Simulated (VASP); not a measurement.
# GaAs: ion-clamped dielectric tensor

GaAs, F-43m (no. 216), 2 atoms in the cell. HSE06, ion-clamped dielectric tensor and Born charges; PAW potentials As, Ga_d (PBE set).

Geometry: relaxed with PBEsol.

## Input

INCAR:
```
SYSTEM = GaAs
PREC = Accurate
ENCUT = 330
EDIFF = 1E-7
ISMEAR = 0
SIGMA = 0.02
LREAL = .FALSE.
LASPH = .TRUE.
ALGO = All
NELM = 120
LWAVE = .FALSE.
LCHARG = .FALSE.
GGA = PE
LHFCALC = .TRUE.
HFSCREEN = 0.2
PRECFOCK = Normal
LCALCEPS = .TRUE.
KPAR = 1
EFIELD_PEAD = 3*0.01
```

KPOINTS:
```
Automatic mesh
0
Gamma
  5 5 5
  0 0 0
```

POSCAR:
```
GaAs
1.0
    0.0000000000      2.8315247460      2.8315247460
    2.8315247460      0.0000000000      2.8315247460
    2.8315247460      2.8315247460      0.0000000000
As Ga
1 1
Direct
    0.7500000000      0.7500000000      0.7500000000
    0.0000000000      0.0000000000      0.0000000000
```

Commands:
```
cat potpaw_PBE.64/As/POTCAR potpaw_PBE.64/Ga_d/POTCAR > POTCAR
mpirun -np 8 vasp_std > vasp.out
```

## Result

- Ion-clamped dielectric constant, mean: 10.13
- Refractive index at zero frequency, mean: 3.18

Ion-clamped dielectric tensor:

|  | x | y | z |
|---|---|---|---|
| x | 10.13 | -0.00 | -0.00 |
| y | -0.00 | 10.13 | 0.00 |
| z | -0.00 | 0.00 | 10.13 |

Born effective charges (e):

| atom | xx | yy | zz | largest off-diagonal |
|---|---|---|---|---|
| As1 | -2.17 | -2.17 | -2.17 | 0.00 |
| Ga2 | 2.17 | 2.17 | 2.17 | 0.00 |

Limits: the cell was relaxed beforehand at a higher cutoff and on a dense mesh; whether these settings would do for relaxing it wasn't tried.

VASP 6.6.1 took 2582 s on 8 cores (AMD EPYC 7R13 (Zen 3)), a shared host.
